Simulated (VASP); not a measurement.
# Li2Pd (P6/mmm) in VASP: notebook

Aim: see how the results for Li2Pd move with the level of theory and the settings. Levels: r2SCAN, r2SCAN+U. Tasks: single point.

Program: VASP 6.6.1. These are calculated values, not measurements. Logs are shortened: lines on timing, memory, paths and dates and some standing lists are left out, and cuts for length are marked.

## (1) The cell of the first run

Symmetry: P6/mmm, No. 191, hexagonal system. The conventional cell has a = 4.205 Å, b = 4.205 Å, c = 2.680 Å, α = 90.00°, β = 90.00°, γ = 120.00°. Within 3.2 Å of Li (site symmetry -6m2) lie 5 Li at 2.43 to 2.68 Å and 6 Pd at 2.77 Å. Pd (site symmetry 6/mmm) has 2 Pd at 2.68 Å and 12 Li at 2.77 Å within 3.5 Å.

## (2) Single point, r2SCAN

File POSCAR:

```
Li2Pd
1.0
    4.2051160422      0.0000000000      0.0000000000
   -2.1025580211      3.6417373184      0.0000000000
    0.0000000000      0.0000000000      2.6798622700
Li Pd
2 1
Direct
    0.3333333333      0.6666666667      0.5000000000
    0.6666666667      0.3333333333      0.5000000000
    0.0000000000      0.0000000000      0.0000000000
```

File INCAR.step1:

```
SYSTEM = Li2Pd
PREC     = Accurate       ! precision mode
ENCUT    = 520            ! plane-wave cutoff, eV
ISMEAR   = -5             ! smearing method
SIGMA    = 0.03           ! smearing width, eV
LREAL    = .False.        ! projectors in reciprocal space
LASPH    = .True.         ! aspherical terms in the spheres
NELM     = 100            ! most SCF steps
LMAXMIX  = 4              ! l up to which the mixer works
GGA      = PE             ! functional
ALGO     = Normal         ! electronic algorithm
EDIFF    = 1E-4           ! SCF threshold, eV
LWAVE    = .True.         ! write WAVECAR
LCHARG   = .False.        ! write CHGCAR
```

File INCAR.step2:

```
SYSTEM = Li2Pd
PREC     = Accurate       ! precision mode
ENCUT    = 520            ! plane-wave cutoff, eV
EDIFF    = 1E-6           ! SCF threshold, eV
ISMEAR   = -1             ! smearing method
SIGMA    = 0.03           ! smearing width, eV
LREAL    = .False.        ! projectors in reciprocal space
LASPH    = .True.         ! aspherical terms in the spheres
NELM     = 100            ! most SCF steps
ALGO     = Normal         ! electronic algorithm
ISIF     = 2              ! what is computed and relaxed
LWAVE    = .False.        ! write WAVECAR
LCHARG   = .False.        ! write CHGCAR
LMAXMIX  = 4              ! l up to which the mixer works
METAGGA  = R2SCAN         ! meta-GGA
LMIXTAU  = .True.       
LORBIT   = 11             ! projections on sites
ISTART   = 1
```

File KPOINTS:

```
regular mesh
0
Gamma
  10 10 14
  0 0 0
```

Potentials or basis: VASP PAW PBE potentials, release 64 (Li_sv, Pd).

Started as:

```console
cat potpaw_PBE.64/Li_sv/POTCAR potpaw_PBE.64/Pd/POTCAR > POTCAR
cp INCAR.step1 INCAR
mpirun -np 1 vasp_std > vasp.out
cp INCAR.step2 INCAR
mpirun -np 1 vasp_std > vasp.out
```

OUTCAR:

```text
SYSTEM = Li2Pd
   PREC = Accurate
   ENCUT = 520
   EDIFF = 1E-6
   ISMEAR = -1
   LREAL = .False.
   LASPH = .True.
   NELM = 100
   ISIF = 2
   METAGGA = R2SCAN
   LORBIT = 11
   ISTART = 1

 ion  position               nearest neighbor table
   1  0.333  0.667  0.500-   2 2.43   2 2.43   2 2.43   3 2.77   3 2.77   3 2.77   3 2.77   3 2.77
                             3 2.77
   2  0.667  0.333  0.500-   1 2.43   1 2.43   1 2.43   3 2.77   3 2.77   3 2.77   3 2.77   3 2.77
                             3 2.77
   3  0.000  0.000  0.000-   1 2.77   2 2.77   1 2.77   2 2.77   1 2.77   1 2.77   2 2.77   2 2.77
                             2 2.77   2 2.77   1 2.77   1 2.77

  LATTYP: Found a hexagonal cell.
 ALAT       =     4.2051160422
 C/A-ratio  =     0.6372861636

  Lattice vectors:

 A1 = (   4.2051160422,   0.0000000000,   0.0000000000)
 A2 = (  -2.1025580211,   3.6417373184,   0.0000000000)
 A3 = (   0.0000000000,   0.0000000000,   2.6798622700)

Analysis of symmetry for initial positions (statically):
=====================================================================
 Subroutine PRICEL returns:
 Original cell was already a primitive cell.

 Routine SETGRP: Setting up the symmetry group for a
 hexagonal supercell.

 Subroutine GETGRP returns: Found 24 space group operations
 (whereof 24 operations were pure point group operations)
 out of a pool of 24 trial point group operations.

The static configuration has the point symmetry D_6h.

Analysis of symmetry for dynamics (positions and initial velocities):
=====================================================================
 Subroutine PRICEL returns:
 Original cell was already a primitive cell.

 Routine SETGRP: Setting up the symmetry group for a
 hexagonal supercell.

 Subroutine GETGRP returns: Found 24 space group operations
 (whereof 24 operations were pure point group operations)
 out of a pool of 24 trial point group operations.

The dynamic configuration has the point symmetry D_6h.

 Subroutine INISYM returns: Found 24 space group operations
 (whereof 24 operations are pure point group operations),
 and found     1 'primitive' translations

----------------------------------------------------------------------------------------

                                     Primitive cell

  volume of cell :      41.0392

  direct lattice vectors                    reciprocal lattice vectors
     4.205116042  0.000000000  0.000000000     0.237805566  0.137297107  0.000000000
    -2.102558021  3.641737318  0.000000000     0.000000000  0.274594215  0.000000000
     0.000000000  0.000000000  2.679862270     0.000000000  0.000000000  0.373153505

  length of vectors
     4.205116042  4.205116042  2.679862270     0.274594215  0.274594215  0.373153505

  position of ions in fractional coordinates (direct lattice)
     0.333333333  0.666666667  0.500000000
     0.666666667  0.333333333  0.500000000
     0.000000000  0.000000000  0.000000000

  ion indices of the primitive-cell ions
   primitive index   ion index
                 1           1
                 2           2
                 3           3

----------------------------------------------------------------------------------------

 KPOINTS: regular mesh

Automatic generation of k-mesh.
 Grid dimensions read from file:
 generate k-points for:   10   10   14

 Generating k-lattice:

  Cartesian coordinates                     Fractional coordinates (reciprocal lattice)
     0.023780557  0.013729711  0.000000000     0.100000000  0.000000000  0.000000000
     0.000000000  0.027459421  0.000000000     0.000000000  0.100000000  0.000000000
     0.000000000  0.000000000  0.026653822     0.000000000  0.000000000  0.071428571

  Length of vectors
     0.027459421  0.027459421  0.026653822

  Shift w.r.t. Gamma in fractional coordinates (k-lattice)
     0.000000000  0.000000000  0.000000000

 Subroutine IBZKPT returns following result:
 ===========================================

 Found    112 irreducible k-points:

 Following reciprocal coordinates:
            Coordinates               Weight
  0.000000  0.000000  0.000000      1.000000
  0.100000  0.000000  0.000000      6.000000
  0.200000  0.000000  0.000000      6.000000
  0.300000  0.000000  0.000000      6.000000
  0.400000 -0.000000  0.000000      6.000000
  0.500000 -0.000000  0.000000      3.000000
[... 16 lines left out ...]
  0.300000  0.100000  0.071429     24.000000
  0.400000  0.100000  0.071429     24.000000
 [... further k-points ...]
   k-points           NKPTS =    112   k-points in BZ     NKDIM =    112   number of bands    NBANDS=     12
   number of dos      NEDOS =    301   number of ions     NIONS =      3
   total plane-waves  NPLWV =  20480
   dimension x,y,z NGX =    32 NGY =   32 NGZ =   20
   dimension x,y,z NGXF=    64 NGYF=   64 NGZF=   40
   ions per type =               2   1
   NGX,Y,Z   is equivalent  to a cutoff of  12.65, 12.65, 12.41 a.u.
   NGXF,Y,Z  is equivalent  to a cutoff of  25.30, 25.30, 24.81 a.u.
 SYSTEM =  Li2Pd
   PREC   = accura    normal or accurate (medium, high low for compatibility)
   ISTART =      1    job   : 0-new  1-cont  2-samecut
   ICHARG =      0    charge: 1-file 2-atom 10-const
   ISPIN  =      1    spin polarized calculation?
   LNONCOLLINEAR =      F non collinear calculations
   LSORBIT =      F    spin-orbit coupling
   LASPH  =      T    aspherical Exc in radial PAW
   ENCUT  =  520.0 eV  38.22 Ry    6.18 a.u.   7.82  7.82  4.98*2*pi/ulx,y,z
   NELM   =    100;   NELMIN=  2; NELMDL=  0     # of ELM steps
   EDIFF  = 0.1E-05   stopping-criterion for ELM
   LREAL  =      F    real-space projection
   EDIFFG = 0.1E-04   stopping-criterion for IOM
   NSW    =      0    number of steps for IOM
   IBRION =     -1    ionic relax: 0-MD 1-quasi-New 2-CG
   NFREE  =      0    steps in history (QN), initial steepest desc. (CG)
   ISIF   =      2    stress and relaxation
   ISYM   =      2    0-nonsym 1-usesym 2-fastsym
   POTIM  = 0.5000    time-step for ionic-motion
   TEBEG  =    0.0;   TEEND  =   0.0 temperature during run
   PSTRESS=    0.0 pullay stress
   NELECT =      16.0000    total number of electrons
   NUPDOWN=      -1.0000    fix difference up-down
   EMIN   =  10.00;   EMAX   =-10.00  energy-range for DOS
   EFERMI =   0.00;   METHOD = LEGACY
   ISMEAR =    -1;   SIGMA  =   0.03  broadening in eV -4-tet -1-fermi 0-gaus
   EFERMI_NEDOS =   21; number of points for ismear=-14 and -15
   IALGO  =     38    algorithm
   IMIX   =      4    mixing-type and parameters
     AMIX     =   0.40;   BMIX     =  1.00
     AMIX_MAG =   1.60;   BMIX_MAG =  1.00
  volume/ion in A,a.u.               =      13.68        92.32
  Fermi-wavevector in a.u.,A,eV,Ry     =   1.195956  2.260029 19.460553  1.430310
  Thomas-Fermi vector in A             =   2.331908
   LORBIT       =     11    0 simple, 1 ext, 2 COOP (PROOUT), +10 PAW based schemes
   METAGGA = R2SCAN    functional components
   LHFCALC =     F    Hartree Fock is set to
   AEXX    =    0.0000 exact exchange contribution
   IVDW    =     0    specifies the selected vdW correction
   LEPSILON=     F    determine dielectric tensor
   LRPA    =     F    only Hartree local field effects (RPA)
 non-spin polarized calculation
  energy-cutoff  :      520.00
  volume of cell :       41.04
 maximum number of plane-waves:      1120
 NGX is ok and might be reduce to    32
   NGX = 15   NGY = 15   NGZ =  9

 number of electron      15.9999983 magnetization

 Free energy of the ion-electron system (eV)
  ---------------------------------------------------
  ext. energy  EPLUGINS =         0.00000000
  ---------------------------------------------------
  free energy    TOTEN  =       -28.79183061 eV

  energy without entropy =      -28.78844365  energy(sigma->0) =      -28.79013713

 E-fermi :   4.7650     XC(G=0): -10.6490

 val. band max:        4.7606448264   @ k =   0.1000   0.0000   0.4286
 cond. band min:       4.7806246834   @ k =   0.3000   0.3000   0.0714
 fundamental gap:      0.0199798570
 Fermi energy:         4.7650438482

 k-point     1 :       0.0000    0.0000    0.0000
  band No.  band energies     occupation
      1     -42.8537      2.00000
      2     -42.7559      2.00000
      3      -0.8245      2.00000
      4       0.7198      2.00000
      5       1.4976      2.00000
      6       1.4977      2.00000
      7       3.5374      2.00000
      8       3.5374      2.00000
      9       9.0002      0.00000
     10       9.0003      0.00000
     11      10.7614      0.00000
     12      10.7618      0.00000

 k-point     2 :       0.1000    0.0000    0.0000
  band No.  band energies     occupation
      1     -42.8515      2.00000
      2     -42.7580      2.00000
      3      -0.7469      2.00000
      4       0.7423      2.00000
      5       1.4962      2.00000
      6       1.5567      2.00000
      7       3.5290      2.00000
      8       3.5357      2.00000
      9       8.0822      0.00000
     10       8.3290      0.00000
     11      11.3836      0.00000
     12      11.5796      0.00000

 k-point     3 :       0.2000    0.0000    0.0000
  band No.  band energies     occupation
      1     -42.8454      2.00000
      2     -42.7639      2.00000
      3      -0.5388      2.00000
      4       0.8190      2.00000
      5       1.5095      2.00000
      6       1.7246      2.00000
      7       3.5074      2.00000
      8       3.5313      2.00000
      9       6.6132      0.00000
     10       7.3190      0.00000
     11      11.9783      0.00000
     12      13.0384      0.00000
[... 286 lines left out ...]
 k-point    23 :       0.3000    0.1000    0.0714
  band No.  band energies     occupation
      1     -42.8283      2.00000
      2     -42.7783      2.00000
      3       0.0198      2.00000
      4       1.1331      2.00000
      5       1.7045      2.00000
      6       2.2129      2.00000
      7       3.2211      2.00000
      8       3.2951      2.00000
      9       4.7074      1.74467
     10       6.1451      0.00000
     11      12.6039      0.00000
     12      15.1745      0.00000

 k-point    24 :       0.4000    0.1000    0.0714
  band No.  band energies     occupation
      1     -42.8194      2.00000
      2     -42.7872      2.00000
      3       0.1432      2.00000
      4       1.2055      2.00000
      5       2.1011      2.00000
      6       2.5088      2.00000
      7       2.9928      2.00000
      8       3.2626      2.00000
      9       3.8627      2.00000
     10       5.7182      0.00000
     11      12.6345      0.00000
     12      16.6485      0.00000

 [... further k-points ...]
[... 5 lines left out ...]
  --------------------------------------------------------------------------------------
  -------------------------------------------------------------------------------------
  Total        0.1911954      0.1911954     -0.2222957      0.0000000     -0.0000000      0.0000000
  in kB        7.4642966      7.4642966     -8.6784598      0.0000000     -0.0000000      0.0000000
  external PRESSURE =       2.0833778 kB  Pullay stress =       0.0000000 kB

 VOLUME and BASIS-vectors are now :
 -----------------------------------------------------------------------------
  energy-cutoff  :      520.00
  volume of cell :       41.04
      direct lattice vectors                 reciprocal lattice vectors
     4.205116042  0.000000000  0.000000000     0.237805566  0.137297107  0.000000000
    -2.102558021  3.641737318  0.000000000     0.000000000  0.274594215  0.000000000
     0.000000000  0.000000000  2.679862270     0.000000000  0.000000000  0.373153505

 POSITION                                       TOTAL-FORCE (eV/Angst)
 -----------------------------------------------------------------------------------
     -0.00000      2.42782      1.33993        -0.000000      0.000000      0.000000
      2.10256      1.21391      1.33993         0.000000     -0.000000      0.000000
      0.00000      0.00000      0.00000         0.000000      0.000000      0.000000
 -----------------------------------------------------------------------------------
    total drift:                                0.000000     -0.000000     -0.000000

  FREE ENERGIE OF THE ION-ELECTRON SYSTEM (eV)
  ---------------------------------------------------
  free  energy   TOTEN  =       -28.7918306093 eV

  energy  without entropy=      -28.7884436511  energy(sigma->0) =      -28.79013713

 total charge

# of ion       s       p       d       tot
------------------------------------------
    1        2.035   0.026   0.000   2.062
    2        2.035   0.026   0.000   2.062
    3        0.616   0.294   8.575   9.485
--------------------------------------------------
tot          4.687   0.347   8.575  13.608
```

Run time: 63 s. Hardware: 1 thread of Intel Xeon 6975P-C (Granite Rapids), shared host; peak memory 0.2 GiB.

What came out:

```yaml
Free_energy: -28.7918 eV
Band_gap_on_the_k_mesh: zero (bands 8 and 9 overlap by 2.78 eV)
Valence_electrons_inside_the_program's_atomic_spheres: Li 2.06; Pd 9.48
```

Caveat: the cutoff is under 1.25 times the usual one of these potentials, so pressure, stress and relaxed cells hold a basis-set (Pulay) error; the PAW data sets were made with another functional, which shifts forces and pressure a little.

## (3) Single point, r2SCAN+U

POSCAR is that of step 2.

File INCAR.step1:

```
SYSTEM = Li2Pd
PREC = Accurate ; ENCUT = 520
ISMEAR = -1 ; SIGMA = 0.03
LREAL = .FALSE. ; LASPH = .TRUE.
NELM = 150 ; LMAXMIX = 4
LDAU = .TRUE. ; LDAUTYPE = 2
LDAUL = -1 2 ; LDAUU = 0 4
LDAUJ = 0 0 ; NBANDS = 15
GGA = PE ; ALGO = Normal
EDIFF = 1E-4 ; LWAVE = .TRUE.
LCHARG = .FALSE.
```

File INCAR.step2:

```
SYSTEM = Li2Pd
PREC = Accurate ; ENCUT = 520
EDIFF = 1E-6 ; ISMEAR = -1
SIGMA = 0.03 ; LREAL = .FALSE.
LASPH = .TRUE. ; NELM = 150
ALGO = Normal ; ISIF = 2
LWAVE = .FALSE. ; LCHARG = .FALSE.
LMAXMIX = 4 ; LDAU = .TRUE.
LDAUTYPE = 2 ; LDAUL = -1 2
LDAUU = 0 4 ; LDAUJ = 0 0
LDAUPRINT = 1 ; METAGGA = R2SCAN
LMIXTAU = .TRUE. ; NBANDS = 15
ISTART = 1
```

File KPOINTS:

```
regular mesh
0
G
  10 10 14
  0 0 0
```

Potentials or basis: VASP PAW PBE potentials, release 64 (Li_sv, Pd).

Started as:

```console
cat potpaw_PBE.64/Li_sv/POTCAR potpaw_PBE.64/Pd/POTCAR > POTCAR
cp INCAR.step1 INCAR
mpirun -np 1 vasp_std > vasp.out
cp INCAR.step2 INCAR
mpirun -np 1 vasp_std > vasp.out
```

Run time: 82 s. Hardware: 1 thread of Intel Xeon 6975P-C (Granite Rapids), shared host; peak memory 0.21 GiB.

It converged, with:

| Quantity | Value |
| --- | --- |
| Free energy | -26.7083 eV |
| Band gap on the k mesh | zero (bands 8 and 9 overlap by 3.53 eV) |

Levels at points of the mesh, in eV from the Fermi level:
```
           k point  band 5  band 6  band 7  band 8  band 9  band 10  band 11  band 12
(0.00, 0.00, 0.00)   -3.97   -3.97   -2.03   -2.03    4.56     4.56     5.77     5.77
(0.50, 0.00, 0.00)   -3.24   -2.33   -2.11   -2.05   -1.70     0.98     7.43    13.26
(0.00, 0.00, 0.50)   -3.68   -3.15   -3.15    1.20    1.54     7.39     7.39     8.10
(0.50, 0.00, 0.50)   -3.49   -2.80   -1.80    0.80    1.80     4.03     7.31     7.63
```

Eigenvalues of the final occupation matrices:
```tsv
site	spin	trace	eigenvalues
site 3 d	1	4.52	0.88 0.91 0.91 0.91 0.91
site 3 d	2	4.52	0.88 0.91 0.91 0.91 0.91
```

Caveat: the cutoff is under 1.25 times the usual one of these potentials, so pressure, stress and relaxed cells hold a basis-set (Pulay) error; the PAW data sets were made with another functional, which shifts forces and pressure a little; U without spin polarisation on a metal has little footing; the U is typed as a test and isn't derived for this compound.

The gap in the log of VASP goes by the Fermi energy; the results here count the filled bands.